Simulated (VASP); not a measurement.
# LaBi2ClO4 (P4/mmm) in VASP: further runs

Runs on LaBi2ClO4. Level: PBEsol. Tasks: single point.

Program: VASP 6.6.1. These are calculated values, not measurements. Logs are shortened: lines on timing, memory, paths and dates and some standing lists are left out, and cuts for length are marked.

**1. The cell of the first run**

It takes space group P4/mmm (No. 123, tetragonal). The conventional cell has a = 3.989 Å, b = 3.989 Å, c = 9.333 Å, α = 90.00°, β = 90.00°, γ = 90.00°. Bi (site symmetry 4mm) has 4 O at 2.27 Å within 3.0 Å. Within 3.3 Å of La (site symmetry 4/mmm) lie 8 O at 2.50 Å. Within 4.6 Å of Cl (site symmetry 4/mmm) lie 8 Bi at 3.50 Å and 8 O at 3.73 Å and 4 Cl at 3.99 Å. Within 3.0 Å of O (site symmetry 2mm) lie 2 Bi at 2.27 Å and 2 La at 2.50 Å and 4 O at 2.82 Å.

**2. Single point, PBEsol**

The input, INCAR:

```
PREC = Accurate
ENCUT = 520
EDIFF = 1E-6
ISMEAR = -1
SIGMA = 0.05
LREAL = False
LASPH = True
NELM = 80
ALGO = Normal
ISIF = 2
LWAVE = False
LCHARG = True
GGA = PS
LELF = True
LVHAR = True
NBANDS = 46
```

The input, KPOINTS:

```
regular mesh
0
Gamma
  7 7 3
```

The input, POSCAR:

```
LaBi2ClO4
1.0
    3.9888970000      0.0000000000      0.0000000000
    0.0000000000      3.9888970000      0.0000000000
    0.0000000000      0.0000000000      9.3331850000
Bi La Cl O
2 1 1 4
Direct
    0.5000000000      0.5000000000      0.7216230000
    0.5000000000      0.5000000000      0.2783770000
    0.0000000000      0.0000000000      0.0000000000
    0.0000000000      0.0000000000      0.5000000000
    0.5000000000      0.0000000000      0.8383440000
    0.5000000000      0.0000000000      0.1616560000
    0.0000000000      0.5000000000      0.8383440000
    0.0000000000      0.5000000000      0.1616560000
```

Potentials or basis: VASP PAW PBE potentials, release 64 (Bi_d, La, Cl, O).

The run is started by

```sh
$ cat potpaw_PBE.64/Bi_d/POTCAR potpaw_PBE.64/La/POTCAR potpaw_PBE.64/Cl/POTCAR potpaw_PBE.64/O/POTCAR > POTCAR
$ mpirun -np 1 vasp_std > vasp.out
```

OUTCAR:

```text
PREC = Accurate
   ENCUT = 520
   EDIFF = 1E-6
   ISMEAR = -1
   LREAL = False
   LASPH = True
   NELM = 80
   ISIF = 2
   GGA = PS

 ion  position               nearest neighbor table
   1  0.500  0.500  0.722-   5 2.27   7 2.27   5 2.27   7 2.27
   2  0.500  0.500  0.278-   6 2.27   8 2.27   6 2.27   8 2.27
   3  0.000  0.000  0.000-   5 2.50   6 2.50   7 2.50   8 2.50   7 2.50   8 2.50   5 2.50   6 2.50

   4  0.000  0.000  0.500-
   5  0.500  0.000  0.838-   1 2.27   1 2.27   3 2.50   3 2.50
   6  0.500  0.000  0.162-   2 2.27   2 2.27   3 2.50   3 2.50
   7  0.000  0.500  0.838-   1 2.27   1 2.27   3 2.50   3 2.50
   8  0.000  0.500  0.162-   2 2.27   2 2.27   3 2.50   3 2.50

  LATTYP: Found a simple tetragonal cell.
 ALAT       =     3.9888970000
 C/A-ratio  =     2.3397909247

  Lattice vectors:

 A1 = (   3.9888970000,   0.0000000000,   0.0000000000)
 A2 = (   0.0000000000,   3.9888970000,   0.0000000000)
 A3 = (   0.0000000000,   0.0000000000,   9.3331850000)

Analysis of symmetry for initial positions (statically):
=====================================================================
 Subroutine PRICEL returns:
 Original cell was already a primitive cell.

 Routine SETGRP: Setting up the symmetry group for a
 simple tetragonal supercell.

 Subroutine GETGRP returns: Found 16 space group operations
 (whereof 16 operations were pure point group operations)
 out of a pool of 16 trial point group operations.

The static configuration has the point symmetry D_4h.

Analysis of symmetry for dynamics (positions and initial velocities):
=====================================================================
 Subroutine PRICEL returns:
 Original cell was already a primitive cell.

 Routine SETGRP: Setting up the symmetry group for a
 simple tetragonal supercell.

 Subroutine GETGRP returns: Found 16 space group operations
 (whereof 16 operations were pure point group operations)
 out of a pool of 16 trial point group operations.

The dynamic configuration has the point symmetry D_4h.

 Subroutine INISYM returns: Found 16 space group operations
 (whereof 16 operations are pure point group operations),
 and found     1 'primitive' translations

----------------------------------------------------------------------------------------

                                     Primitive cell

  volume of cell :     148.5031

  direct lattice vectors                    reciprocal lattice vectors
     3.988897000  0.000000000  0.000000000     0.250695869  0.000000000  0.000000000
     0.000000000  3.988897000  0.000000000     0.000000000  0.250695869  0.000000000
     0.000000000  0.000000000  9.333185000     0.000000000  0.000000000  0.107144560

  length of vectors
     3.988897000  3.988897000  9.333185000     0.250695869  0.250695869  0.107144560

  position of ions in fractional coordinates (direct lattice)
     0.500000000  0.500000000  0.721623000
     0.500000000  0.500000000  0.278377000
     0.000000000  0.000000000  0.000000000
     0.000000000  0.000000000  0.500000000
     0.500000000  0.000000000  0.838344000
     0.500000000  0.000000000  0.161656000
     0.000000000  0.500000000  0.838344000
     0.000000000  0.500000000  0.161656000

  ion indices of the primitive-cell ions
   primitive index   ion index
                 1           1
                 2           2
                 3           3
                 4           4
                 5           5
                 6           6
                 7           7
                 8           8

----------------------------------------------------------------------------------------

 KPOINTS: regular mesh

Automatic generation of k-mesh.
 Grid dimensions read from file:
 generate k-points for:    7    7    3

 Generating k-lattice:

  Cartesian coordinates                     Fractional coordinates (reciprocal lattice)
     0.035813696  0.000000000  0.000000000     0.142857143  0.000000000  0.000000000
     0.000000000  0.035813696  0.000000000     0.000000000  0.142857143  0.000000000
     0.000000000  0.000000000  0.035714853     0.000000000  0.000000000  0.333333333

  Length of vectors
     0.035813696  0.035813696  0.035714853

  Shift w.r.t. Gamma in fractional coordinates (k-lattice)
     0.000000000  0.000000000  0.000000000

 Subroutine IBZKPT returns following result:
 ===========================================

 Found     20 irreducible k-points:

 Following reciprocal coordinates:
            Coordinates               Weight
  0.000000  0.000000  0.000000      1.000000
  0.142857  0.000000  0.000000      4.000000
  0.285714  0.000000  0.000000      4.000000
  0.428571  0.000000  0.000000      4.000000
  0.142857  0.142857  0.000000      4.000000
  0.285714  0.142857  0.000000      8.000000
[... 12 lines left out ...]
  0.428571  0.285714  0.333333     16.000000
  0.428571  0.428571  0.333333      8.000000
   k-points           NKPTS =     20   k-points in BZ     NKDIM =     20   number of bands    NBANDS=     46
   number of dos      NEDOS =    301   number of ions     NIONS =      8
   total plane-waves  NPLWV =  63000
   dimension x,y,z NGX =    30 NGY =   30 NGZ =   70
   dimension x,y,z NGXF=    60 NGYF=   60 NGZF=  140
   ions per type =               2   1   1   4
   NGX,Y,Z   is equivalent  to a cutoff of  12.50, 12.50, 12.47 a.u.
   NGXF,Y,Z  is equivalent  to a cutoff of  25.01, 25.01, 24.94 a.u.
 SYSTEM =  unknown system
   PREC   = accura    normal or accurate (medium, high low for compatibility)
   ISTART =      0    job   : 0-new  1-cont  2-samecut
   ICHARG =      2    charge: 1-file 2-atom 10-const
   ISPIN  =      1    spin polarized calculation?
   LNONCOLLINEAR =      F non collinear calculations
   LSORBIT =      F    spin-orbit coupling
   LASPH  =      T    aspherical Exc in radial PAW
   ENCUT  =  520.0 eV  38.22 Ry    6.18 a.u.   7.42  7.42 17.35*2*pi/ulx,y,z
   NELM   =     80;   NELMIN=  2; NELMDL= -5     # of ELM steps
   EDIFF  = 0.1E-05   stopping-criterion for ELM
   LREAL  =      F    real-space projection
   EDIFFG = 0.1E-04   stopping-criterion for IOM
   NSW    =      0    number of steps for IOM
   IBRION =     -1    ionic relax: 0-MD 1-quasi-New 2-CG
   NFREE  =      0    steps in history (QN), initial steepest desc. (CG)
   ISIF   =      2    stress and relaxation
   ISYM   =      2    0-nonsym 1-usesym 2-fastsym
   POTIM  = 0.5000    time-step for ionic-motion
   TEBEG  =    0.0;   TEEND  =   0.0 temperature during run
   PSTRESS=    0.0 pullay stress
   NELECT =      72.0000    total number of electrons
   NUPDOWN=      -1.0000    fix difference up-down
   EMIN   =  10.00;   EMAX   =-10.00  energy-range for DOS
   EFERMI =   0.00;   METHOD = LEGACY
   ISMEAR =    -1;   SIGMA  =   0.05  broadening in eV -4-tet -1-fermi 0-gaus
   EFERMI_NEDOS =   21; number of points for ismear=-14 and -15
   IALGO  =     38    algorithm
   IMIX   =      4    mixing-type and parameters
     AMIX     =   0.40;   BMIX     =  1.00
     AMIX_MAG =   1.60;   BMIX_MAG =  1.00
  volume/ion in A,a.u.               =      18.56       125.27
  Fermi-wavevector in a.u.,A,eV,Ry     =   1.286097  2.430371 22.504665  1.654046
  Thomas-Fermi vector in A             =   2.418192
   LORBIT       =      0    0 simple, 1 ext, 2 COOP (PROOUT), +10 PAW based schemes
   GGA     = PS    functional components
   LHFCALC =     F    Hartree Fock is set to
   AEXX    =    0.0000 exact exchange contribution
   IVDW    =     0    specifies the selected vdW correction
   LEPSILON=     F    determine dielectric tensor
   LRPA    =     F    only Hartree local field effects (RPA)
 non-spin polarized calculation
  energy-cutoff  :      520.00
  volume of cell :      148.50
 maximum number of plane-waves:      4039
 NGX is ok and might be reduce to    30
   NGX = 15   NGY = 15   NGZ = 35

 number of electron      72.0000010 magnetization

 Free energy of the ion-electron system (eV)
  ---------------------------------------------------
  ext. energy  EPLUGINS =         0.00000000
  ---------------------------------------------------
  free energy    TOTEN  =       -53.02931283 eV

  energy without entropy =      -53.02931263  energy(sigma->0) =      -53.02931273

 E-fermi :   5.0695     XC(G=0): -10.2022

 val. band max:        4.3693827828   @ k =   0.4286   0.0000   0.3333
 cond. band min:       5.6474258746   @ k =   0.0000   0.0000   0.0000
 fundamental gap:      1.2780430918
 Fermi energy:         5.0695337863

 k-point     1 :       0.0000    0.0000    0.0000
  band No.  band energies     occupation
      1     -25.0103      2.00000
      2     -17.4280      2.00000
      3     -17.4261      2.00000
      4     -17.3521      2.00000
      5     -17.3409      2.00000
      6     -17.3232      2.00000
[... 38 lines left out ...]
     45      10.3601      0.00000
     46      10.3605      0.00000

 k-point     2 :       0.1429    0.0000    0.0000
  band No.  band energies     occupation
      1     -24.9989      2.00000
      2     -17.4209      2.00000
      3     -17.4184      2.00000
      4     -17.3533      2.00000
      5     -17.3447      2.00000
      6     -17.3245      2.00000
[... 38 lines left out ...]
     45      10.3017      0.00000
     46      10.3632      0.00000

 k-point     3 :       0.2857    0.0000    0.0000
  band No.  band energies     occupation
      1     -24.9731      2.00000
      2     -17.4091      2.00000
      3     -17.4070      2.00000
      4     -17.3630      2.00000
      5     -17.3591      2.00000
      6     -17.3218      2.00000
[... 822 lines left out ...]
     45      10.0826      0.00000
     46      10.1528      0.00000

 k-point    20 :       0.4286    0.4286    0.3333
  band No.  band energies     occupation
      1     -24.8950      2.00000
      2     -17.4080      2.00000
      3     -17.4050      2.00000
      4     -17.4026      2.00000
      5     -17.4006      2.00000
      6     -17.3184      2.00000
[... 38 lines left out ...]
     45      10.0274      0.00000
     46      10.1460      0.00000

------------------------ aborting loop because EDIFF is reached ----------------------------------------

  FORCE on cell =-STRESS in cart. coord.  units (eV):
  Direction    XX          YY          ZZ          XY          YZ          ZX
  --------------------------------------------------------------------------------------
  -------------------------------------------------------------------------------------
  Total       -3.9403280     -3.9403280     -3.6275734      0.0000000     -0.0000000      0.0000000
  in kB      -42.5115993    -42.5115993    -39.1373365      0.0000000     -0.0000000      0.0000000
  external PRESSURE =     -41.3868450 kB  Pullay stress =       0.0000000 kB

 VOLUME and BASIS-vectors are now :
 -----------------------------------------------------------------------------
  energy-cutoff  :      520.00
  volume of cell :      148.50
      direct lattice vectors                 reciprocal lattice vectors
     3.988897000  0.000000000  0.000000000     0.250695869  0.000000000  0.000000000
     0.000000000  3.988897000  0.000000000     0.000000000  0.250695869  0.000000000
     0.000000000  0.000000000  9.333185000     0.000000000  0.000000000  0.107144560

 POSITION                                       TOTAL-FORCE (eV/Angst)
 -----------------------------------------------------------------------------------
      1.99445      1.99445      6.73504         0.000000     -0.000000      0.282723
      1.99445      1.99445      2.59814         0.000000      0.000000     -0.282723
      0.00000      0.00000      0.00000         0.000000      0.000000     -0.000000
      0.00000      0.00000      4.66659         0.000000      0.000000     -0.000000
      1.99445      0.00000      7.82442         0.000000      0.000000     -0.092977
      1.99445      0.00000      1.50877         0.000000      0.000000      0.092977
      0.00000      1.99445      7.82442         0.000000     -0.000000     -0.092977
      0.00000      1.99445      1.50877        -0.000000     -0.000000      0.092977
 -----------------------------------------------------------------------------------
    total drift:                                0.000000      0.000000     -0.000000

  FREE ENERGIE OF THE ION-ELECTRON SYSTEM (eV)
  ---------------------------------------------------
  free  energy   TOTEN  =       -53.0293128262 eV

  energy  without entropy=      -53.0293126348  energy(sigma->0) =      -53.02931273
```

Wall time 1.9 min (1 thread of Intel Xeon 6975P-C (Granite Rapids), shared host); peak memory 0.32 GiB.

What came out:

* Free energy: -53.0293 eV
* Pressure: -4.1 GPa
* Largest force: 0.283 eV/Å
* Band gap on the k mesh: 1.28 eV, indirect (least direct gap 1.58 eV)

Forces in eV/Å, atoms in the order of the input:
```
Bi   0.000  0.000  0.283
Bi   0.000  0.000 -0.283
La   0.000  0.000  0.000
Cl   0.000  0.000  0.000
O    0.000  0.000 -0.093
O    0.000  0.000  0.093
O    0.000  0.000 -0.093
O    0.000  0.000  0.093
```

Stress tensor (GPa, compression positive):
```
-4.25  0.00  0.00
 0.00 -4.25  0.00
 0.00  0.00 -3.91
```

Caveat: the PAW data sets were made with another functional, which shifts forces and pressure a little; spin-orbit coupling is left out, which moves the levels of the heavy elements. PBEsol gaps usually lie below the measured ones, often by a third to a half.

**3. Single point, PBEsol**

The input, INCAR:

```
SYSTEM = LaBi2ClO4
ALGO = Normal
EDIFF = 1E-7
ENCUT = 520
GGA = PS
ISIF = 2
ISMEAR = -1
LASPH = .True.
LCHARG = .True.
LELF = .True.
LREAL = .False.
LVHAR = .True.
LWAVE = .False.
NBANDS = 46
NELM = 60
PREC = Accurate
SIGMA = 0.05
```

The input, KPOINTS:

```
k-points
0
Gamma
  7 7 3
  0 0 0
```

POSCAR is that of step 2.

Potentials or basis: VASP PAW PBE potentials, release 64 (Bi_d, La, Cl, O).

The run is started by

```sh
$ cat potpaw_PBE.64/Bi_d/POTCAR potpaw_PBE.64/La/POTCAR potpaw_PBE.64/Cl/POTCAR potpaw_PBE.64/O/POTCAR > POTCAR
$ mpirun -np 1 vasp_std > vasp.out
```

Wall time 2.1 min (1 thread of Intel Xeon 6975P-C (Granite Rapids), shared host); peak memory 0.32 GiB.

Results (log left out):

```yaml
Free_energy: -53.0293 eV
Pressure: -4.1 GPa
Largest_force: 0.283 eV/Å
Band_gap_on_the_k_mesh: 1.28 eV, indirect (least direct gap 1.58 eV)
```

Forces in eV/Å, atoms in the order of the input:
```
Bi   0.000  0.000  0.283
Bi   0.000  0.000 -0.283
La   0.000  0.000  0.000
Cl   0.000  0.000  0.000
O    0.000  0.000 -0.093
O    0.000  0.000  0.093
O    0.000  0.000 -0.093
O    0.000  0.000  0.093
```

Stress tensor (GPa, compression positive):
```
-4.25  0.00  0.00
 0.00 -4.25  0.00
 0.00  0.00 -3.92
```

Levels at points of the mesh, in eV from the valence-band top:
| k point | band 32 | band 33 | band 34 | band 35 | band 36 | band 37 | band 38 | band 39 | band 40 | band 41 |
| --- | --- | --- | --- | --- | --- | --- | --- | --- | --- | --- |
| (0.00, 0.00, 0.00) | -0.93 | -0.85 | -0.31 | -0.30 | -0.30 | 1.28 | 3.52 | 5.58 | 5.58 | 5.62 |

Caveat: the PAW data sets were made with another functional, which shifts forces and pressure a little; spin-orbit coupling is left out, which moves the levels of the heavy elements.

(Part 1 of 2 ends here.)
